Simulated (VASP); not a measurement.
# Ca8F15 (a cell with a defect) in VASP: single point with PBE0

Aim: the single point of Ca8F15 (a cell with a defect) with PBE0.

Everything below comes from runs of VASP 6.6.1. Logs are shortened: lines on timing, memory, paths and dates and some standing lists are left out, and cuts for length are marked.

## Step 1: The cell of the first run

The cell holds a defect, 23 atoms: a = 7.666 Å, b = 7.666 Å, c = 7.666 Å, α = 60.00°, β = 60.00°, γ = 60.00°.

## Step 2: Single point, PBE0

Input file POSCAR:

```
Ca8F15
1.0
    0.0000000000      5.4208156114      5.4208156114
    5.4208156114      0.0000000000      5.4208156114
    5.4208156114      5.4208156114      0.0000000000
Ca F
8 15
Direct
   -0.0003170160      0.0005420950      0.0009439025
   -0.0002863882      0.0004687377      0.4995066265
   -0.0003943885      0.4992837592      0.0009302472
    0.0026929089      0.4989311041      0.4995707804
    0.4984156350      0.0004164645      0.0009045140
    0.4980871019      0.0036378166      0.4994940027
    0.4980879801      0.4988546819      0.0043767405
    0.4979718314      0.4989074289      0.4995345994
    0.1243582125      0.1251137445      0.1257914531
    0.3735449077      0.3745152834      0.8763264921
    0.1202824373      0.1211127898      0.6294350333
    0.3741096855      0.8757191052      0.3747465216
    0.1208618643      0.6287821076      0.1219413484
    0.3736732326      0.8759742861      0.8759224497
    0.1204844008      0.6292730482      0.6292634890
    0.8747688517      0.3748412301      0.3748285796
    0.6278800264      0.1217215010      0.1220085891
    0.8753148021      0.3745099577      0.8760854039
    0.6285153324      0.1212675307      0.6292400080
    0.8748001031      0.8757071156      0.3749086183
    0.6278416566      0.6286410600      0.1217413360
    0.8739837490      0.8751296324      0.8762771167
    0.6240712169      0.6247737252      0.6260565489
```

Input file INCAR.step1:

```
  ALGO = Normal
  EDIFF = 1E-5
  ENCUT = 520
  GGA = PE
  ISIF = 2
  ISMEAR = 0
  LASPH = True
  LCHARG = False
  LREAL = Auto
  LUSENCCL = False
  LWAVE = True
  NBANDS = 110
  NELECT = 186.0
  NELM = 60
  PREC = Accurate
  SIGMA = 0.01
```

Input file INCAR.step2:

```
  AEXX = 0.25
  ALGO = Normal
  EDIFF = 1E-6
  ENCUT = 520
  GGA = PE
  ISIF = 2
  ISMEAR = 0
  ISTART = 1
  LASPH = True
  LCHARG = False
  LHFCALC = True
  LREAL = Auto
  LUSENCCL = False
  LWAVE = False
  NBANDS = 110
  NELECT = 186.0
  NELM = 60
  PREC = Accurate
  PRECFOCK = Fast
  SIGMA = 0.01
```

Input file KPOINTS:

```
k-points
0
Gamma
  1 1 1
```

Potentials or basis: VASP PAW PBE potentials, release 64 (Ca_sv, F).

Launch:

```sh
> cat potpaw_PBE.64/Ca_sv/POTCAR potpaw_PBE.64/F/POTCAR > POTCAR
> cp INCAR.step1 INCAR
> mpirun -np 1 vasp_gam > vasp.out
> cp INCAR.step2 INCAR
> mpirun -np 1 vasp_gam > vasp.out
```

OUTCAR:

```text
AEXX = 0.25
   EDIFF = 1E-6
   ENCUT = 520
   GGA = PE
   ISIF = 2
   ISMEAR = 0
   ISTART = 1
   LASPH = True
   LHFCALC = True
   LREAL = Auto
   NELECT = 186.0
   NELM = 60
   PREC = Accurate
   PRECFOCK = Fast

 ion  position               nearest neighbor table
   1  1.000  0.001  0.001-  11 2.33  13 2.33  17 2.33  20 2.34  18 2.34  14 2.34   9 2.34  22 2.35

   2  1.000  0.000  0.500-  11 2.32  15 2.32  19 2.32   9 2.34  20 2.34  16 2.34  12 2.34  22 2.36

   3  1.000  0.499  0.001-  15 2.33  21 2.33  13 2.33  16 2.34  18 2.34  10 2.34   9 2.34  22 2.35

   4  0.003  0.499  0.500-  18 2.36  16 2.36  20 2.36  13 2.36  11 2.37  15 2.37  23 2.37
   5  0.498  0.000  0.001-  19 2.33  21 2.33  17 2.33  12 2.34   9 2.34  10 2.34  14 2.34  22 2.35

   6  0.498  0.004  0.499-  14 2.36  12 2.36  20 2.36  17 2.36  19 2.37  11 2.37  23 2.37
   7  0.498  0.499  0.004-  10 2.36  21 2.36  14 2.36  17 2.36  18 2.36  13 2.36  23 2.37
   8  0.498  0.499  0.500-  10 2.36  16 2.36  12 2.36  15 2.36  19 2.36  21 2.37  23 2.37
   9  0.124  0.125  0.126-   2 2.34   5 2.34   1 2.34   3 2.34
  10  0.374  0.375  0.876-   3 2.34   5 2.34   8 2.36   7 2.36
  11  0.120  0.121  0.629-   2 2.32   1 2.33   6 2.37   4 2.37
  12  0.374  0.876  0.375-   5 2.34   2 2.34   6 2.36   8 2.36
  13  0.121  0.629  0.122-   1 2.33   3 2.33   7 2.36   4 2.36
  14  0.374  0.876  0.876-   1 2.34   5 2.34   6 2.36   7 2.36
  15  0.120  0.629  0.629-   2 2.32   3 2.33   8 2.36   4 2.37
  16  0.875  0.375  0.375-   3 2.34   2 2.34   4 2.36   8 2.36
  17  0.628  0.122  0.122-   1 2.33   5 2.33   7 2.36   6 2.36
  18  0.875  0.375  0.876-   3 2.34   1 2.34   4 2.36   7 2.36
  19  0.629  0.121  0.629-   2 2.32   5 2.33   8 2.36   6 2.37
  20  0.875  0.876  0.375-   1 2.34   2 2.34   6 2.36   4 2.36
  21  0.628  0.629  0.122-   3 2.33   5 2.33   7 2.36   8 2.37
  22  0.874  0.875  0.876-   5 2.35   1 2.35   3 2.35   2 2.36
  23  0.624  0.625  0.626-   7 2.37   8 2.37   4 2.37   6 2.37

  LATTYP: Found a face centered cubic cell.
 ALAT       =    10.8416312228

  Lattice vectors:

 A1 = (   0.0000000000,   5.4208156114,   5.4208156114)
 A2 = (   5.4208156114,   0.0000000000,   5.4208156114)
 A3 = (   5.4208156114,   5.4208156114,   0.0000000000)

Analysis of symmetry for initial positions (statically):
=====================================================================
 Subroutine PRICEL returns:
 Original cell was already a primitive cell.

 Routine SETGRP: Setting up the symmetry group for a
 face centered cubic supercell.

 Subroutine GETGRP returns: Found  1 space group operations
 (whereof  1 operations were pure point group operations)
 out of a pool of 48 trial point group operations.

The static configuration has the point symmetry C_1 .

Analysis of symmetry for dynamics (positions and initial velocities):
=====================================================================
 Subroutine PRICEL returns:
 Original cell was already a primitive cell.

 Routine SETGRP: Setting up the symmetry group for a
 face centered cubic supercell.

 Subroutine GETGRP returns: Found  1 space group operations
 (whereof  1 operations were pure point group operations)
 out of a pool of 48 trial point group operations.

The dynamic configuration has the point symmetry C_1 .

 Subroutine INISYM returns: Found  1 space group operations
 (whereof  1 operations are pure point group operations),
 and found     1 'primitive' translations

----------------------------------------------------------------------------------------

                                     Primitive cell

  volume of cell :     318.5840

  direct lattice vectors                    reciprocal lattice vectors
     0.000000000  5.420815611  5.420815611    -0.092237043  0.092237043  0.092237043
     5.420815611  0.000000000  5.420815611     0.092237043 -0.092237043  0.092237043
     5.420815611  5.420815611  0.000000000     0.092237043  0.092237043 -0.092237043

  length of vectors
     7.666190957  7.666190957  7.666190957     0.159759244  0.159759244  0.159759244

  position of ions in fractional coordinates (direct lattice)
     0.999682984  0.000542095  0.000943902
     0.999713612  0.000468738  0.499506627
     0.999605612  0.499283759  0.000930247
     0.002692909  0.498931104  0.499570780
     0.498415635  0.000416464  0.000904514
     0.498087102  0.003637817  0.499494003
[... 15 lines left out ...]
     0.873983749  0.875129632  0.876277117
     0.624071217  0.624773725  0.626056549

  ion indices of the primitive-cell ions
   primitive index   ion index
                 1           1
                 2           2
                 3           3
                 4           4
                 5           5
                 6           6
[... 15 lines left out ...]
                22          22
                23          23

----------------------------------------------------------------------------------------

 KPOINTS: k-points

Automatic generation of k-mesh.
 Grid dimensions read from file:
 generate k-points for:    1    1    1

 Generating k-lattice:

  Cartesian coordinates                     Fractional coordinates (reciprocal lattice)
    -0.092237043  0.092237043  0.092237043     1.000000000  0.000000000  0.000000000
     0.092237043 -0.092237043  0.092237043     0.000000000  1.000000000  0.000000000
     0.092237043  0.092237043 -0.092237043     0.000000000  0.000000000  1.000000000

  Length of vectors
     0.159759244  0.159759244  0.159759244

  Shift w.r.t. Gamma in fractional coordinates (k-lattice)
     0.000000000  0.000000000  0.000000000

 Subroutine IBZKPT returns following result:
 ===========================================

 Found      1 irreducible k-points:

 Following reciprocal coordinates:
            Coordinates               Weight
  0.000000  0.000000  0.000000      1.000000
   k-points           NKPTS =      1   k-points in BZ     NKDIM =      1   number of bands    NBANDS=    110
   number of dos      NEDOS =    301   number of ions     NIONS =     23
   total plane-waves  NPLWV = 216000
   dimension x,y,z NGX =    60 NGY =   60 NGZ =   60
   dimension x,y,z NGXF=   120 NGYF=  120 NGZF=  120
   ions per type =               8  15
   NGX,Y,Z   is equivalent  to a cutoff of  13.01, 13.01, 13.01 a.u.
   NGXF,Y,Z  is equivalent  to a cutoff of  26.02, 26.02, 26.02 a.u.
 SYSTEM =  unknown system
   PREC   = accura    normal or accurate (medium, high low for compatibility)
   ISTART =      1    job   : 0-new  1-cont  2-samecut
   ICHARG =      0    charge: 1-file 2-atom 10-const
   ISPIN  =      1    spin polarized calculation?
   LNONCOLLINEAR =      F non collinear calculations
   LSORBIT =      F    spin-orbit coupling
   LASPH  =      T    aspherical Exc in radial PAW
   ENCUT  =  520.0 eV  38.22 Ry    6.18 a.u.  14.25 14.25 14.25*2*pi/ulx,y,z
   NELM   =     60;   NELMIN=  2; NELMDL=  0     # of ELM steps
   EDIFF  = 0.1E-05   stopping-criterion for ELM
   LREAL  =      T    real-space projection
   EDIFFG = 0.1E-04   stopping-criterion for IOM
   NSW    =      0    number of steps for IOM
   IBRION =     -1    ionic relax: 0-MD 1-quasi-New 2-CG
   NFREE  =      0    steps in history (QN), initial steepest desc. (CG)
   ISIF   =      2    stress and relaxation
   ISYM   =      3    0-nonsym 1-usesym 2-fastsym
   POTIM  = 0.5000    time-step for ionic-motion
   TEBEG  =    0.0;   TEEND  =   0.0 temperature during run
   PSTRESS=    0.0 pullay stress
   NELECT =     186.0000    total number of electrons
   NUPDOWN=      -1.0000    fix difference up-down
   EMIN   =  10.00;   EMAX   =-10.00  energy-range for DOS
   EFERMI =   0.00;   METHOD = LEGACY
   ISMEAR =     0;   SIGMA  =   0.01  broadening in eV -4-tet -1-fermi 0-gaus
   EFERMI_NEDOS =   21; number of points for ismear=-14 and -15
   IALGO  =     38    algorithm
   IMIX   =      1    mixing-type and parameters
     AMIX     =   0.40;   BMIX     =  1.00
     AMIX_MAG =   1.60;   BMIX_MAG =  1.00
  volume/ion in A,a.u.               =      13.85        93.47
  Fermi-wavevector in a.u.,A,eV,Ry     =   1.368268  2.585652 25.472248  1.872157
  Thomas-Fermi vector in A             =   2.494247
   LORBIT       =      0    0 simple, 1 ext, 2 COOP (PROOUT), +10 PAW based schemes
   GGA     = PE    functional components
   LHFCALC =     T    Hartree Fock is set to
   PRECFOCK=fast      Normal, Fast or Accurate (Low or Medium for compatibility)
   ENCUT4O =  -1.0   cutoff for four orbital integrals eV
   NKREDX  =     1    reduce k-point grid by
   NKREDY  =     1    reduce k-point grid by
   NKREDZ  =     1    reduce k-point grid by
   AEXX    =    0.2500 exact exchange contribution
   HFSCREEN=    0.0000 screening length (either q_TF or 0.3 A-1)
   HFSCREENC=   0.0000 screening length for correlation (either q_TF or 0.3 A-1)
   ENCUTFOCK=  -1.0 apply spherical cutoff to Coloumb kernel
   IVDW    =     0    specifies the selected vdW correction
   LEPSILON=     F    determine dielectric tensor
   LRPA    =     F    only Hartree local field effects (RPA)
 non-spin polarized calculation
 Gauss-broadening in eV      SIGMA  =   0.01
  energy-cutoff  :      520.00
  volume of cell :      318.58
 maximum number of plane-waves:      4305
 NGX is ok and might be reduce to    60
  NGX = 30; NGY = 30; NGZ = 30

 number of electron     185.9999962 magnetization

 Free energy of the ion-electron system (eV)
  ---------------------------------------------------
  ext. energy  EPLUGINS =         0.00000000
  ---------------------------------------------------
  free energy    TOTEN  =      -156.42274920 eV

  energy without entropy =     -156.42274920  energy(sigma->0) =     -156.42274920

 E-fermi :   4.0783     XC(G=0):  -7.6589

 val. band max:        3.9791763274   @ k =   0.0000   0.0000   0.0000
 cond. band min:       7.8189368458   @ k =   0.0000   0.0000   0.0000
 fundamental gap:      3.8397605184
 Fermi energy:         4.0783229281

 k-point     1 :       0.0000    0.0000    0.0000
  band No.  band energies     occupation
      1     -41.1200      2.00000
      2     -41.0907      2.00000
      3     -41.0903      2.00000
      4     -41.0896      2.00000
      5     -40.9177      2.00000
      6     -40.8981      2.00000
[... 97 lines left out ...]
    104       9.8213      0.00000
    105       9.8231      0.00000
 [bands above 105 left out]

------------------------ aborting loop because EDIFF is reached ----------------------------------------

  FORCE on cell =-STRESS in cart. coord.  units (eV):
  Direction    XX          YY          ZZ          XY          YZ          ZX
  --------------------------------------------------------------------------------------
  -------------------------------------------------------------------------------------
  Total       13.5306650     13.5385384     13.5386112     -0.0373597     -0.0463671     -0.0539396
  in kB       68.0465048     68.0861007     68.0864666     -0.1878839     -0.2331829     -0.2712656
  external PRESSURE =      68.0730240 kB  Pullay stress =       0.0000000 kB

 VOLUME and BASIS-vectors are now :
 -----------------------------------------------------------------------------
  energy-cutoff  :      520.00
  volume of cell :      318.58
      direct lattice vectors                 reciprocal lattice vectors
     0.000000000  5.420815611  5.420815611    -0.092237043  0.092237043  0.092237043
     5.420815611  0.000000000  5.420815611     0.092237043 -0.092237043  0.092237043
     5.420815611  5.420815611  0.000000000     0.092237043  0.092237043 -0.092237043

 POSITION                                       TOTAL-FORCE (eV/Angst)
 -----------------------------------------------------------------------------------
      0.00806      5.42421      5.42204        -0.003855     -0.004596     -0.008691
      2.71027      8.12700      5.42180         0.010287      0.004565     -0.004890
      2.71157      5.42372      8.12520         0.006674     -0.001503      0.003546
      5.41269      2.72268      2.71921        -0.090835      0.087722      0.089750
      0.00716      2.70672      2.70408        -0.000595      0.001861      0.005372
      2.72738      5.40770      2.71976         0.089780     -0.089450      0.087974
[... 15 lines left out ...]
      9.49405      9.48784      9.48162        -0.014979     -0.003669      0.003272
      6.78052      6.77671      6.76976         0.000645     -0.000535      0.009716
 -----------------------------------------------------------------------------------
    total drift:                               -0.024743      0.012403      0.013810

  FREE ENERGIE OF THE ION-ELECTRON SYSTEM (eV)
  ---------------------------------------------------
  free  energy   TOTEN  =      -156.4227492001 eV

  energy  without entropy=     -156.4227492001  energy(sigma->0) =     -156.42274920
```

It took 48 s on 1 × NVIDIA H100 80GB with 1 thread of AMD EPYC 7R13 (Zen 3), shared host; peak memory 1.4 GiB.

Results:

```
Free energy   : -156.4227 eV
Largest force : 0.155 eV/Å
```

Forces in eV/Å, atoms in the order of the input:
```
Ca  -0.004 -0.005 -0.009
Ca   0.010  0.005 -0.005
Ca   0.007 -0.002  0.004
Ca  -0.091  0.088  0.090
Ca  -0.001  0.002  0.005
Ca   0.090 -0.089  0.088
Ca   0.088  0.085 -0.089
Ca  -0.089 -0.087 -0.087
F   -0.005 -0.003 -0.001
F   -0.008 -0.001  0.002
F    0.000  0.001 -0.088
F    0.000  0.001 -0.007
F    0.002 -0.099  0.000
F    0.002  0.007  0.001
F    0.097  0.001 -0.003
F    0.003  0.007  0.004
F   -0.096 -0.002  0.002
F    0.000 -0.004 -0.006
F    0.005  0.091 -0.005
F   -0.002  0.005 -0.006
F    0.006  0.003  0.097
F   -0.015 -0.004  0.003
F    0.001 -0.001  0.010
```

Levels at points of the mesh, in eV from the Fermi level:
```tsv
k point	band 90	band 91	band 92	band 93	band 94	band 95	band 96	band 97
(0.00, 0.00, 0.00)	-7.31	-7.31	-7.31	-0.10	3.74	3.74	3.75	3.93
```

Caveat: the k points lie up to 1.00 Å⁻¹ apart; the cell carries a net charge on a neutralising background, which shifts energy and pressure; the cell is charged against a uniform background, so pressure and absolute levels hang on convention; the PAW data sets were made with another functional, which shifts forces and pressure a little.
